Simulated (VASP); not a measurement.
Cr3GaN, 5 atoms in the cell. Symmetry: Pm-3m, No. 221, cubic system. The conventional cell has a = 3.829 Å, b = 3.829 Å, c = 3.829 Å, α = 90.00°, β = 90.00°, γ = 90.00°. Cr (site symmetry 4/mmm) is surrounded by 2 N at 1.91 Å. Around Ga (site symmetry m-3m) lie 12 Cr at 2.71 Å. N (site symmetry m-3m) is surrounded by 6 Cr at 1.91 Å. The cell comes from a database or a generator and needn't be the stable form of this composition.

| Quantity | Value |
| --- | --- |
| Program | VASP 6.6.1 |
| Task | single point |
| Functional | PBE |
| Potentials or basis | VASP PAW PBE potentials, release 64 (Cr_pv, Ga_d, N) |
| Cutoff | 520 eV |
| k mesh | 4 × 4 × 4 |
| Occupations | gaussian, width 0.1 eV |
| Spin | no spin polarisation |
| Dipole correction | no |
| Further INCAR settings | ALGO = Normal; EDIFF = 1e-06; NBANDS = 35 |

Potentials or basis: VASP PAW PBE potentials, release 64 (Cr_pv, Ga_d, N).

Run with:

```console
$ cat potpaw_PBE.64/Cr_pv/POTCAR potpaw_PBE.64/Ga_d/POTCAR potpaw_PBE.64/N/POTCAR > POTCAR
$ mpirun -np 1 vasp_std > vasp.out
```

Hardware: 1 thread of Intel(R) Xeon(R) Platinum 8375C CPU @ 2.90GHz (Ice Lake) (shared host).

Question: Estimate the wall time of this run.

Answer: It took 19 s on 1 thread of Intel(R) Xeon(R) Platinum 8375C CPU @ 2.90GHz (Ice Lake) (shared host), peak memory 0.16 GiB. Counts: scf iterations 14, k points 10.
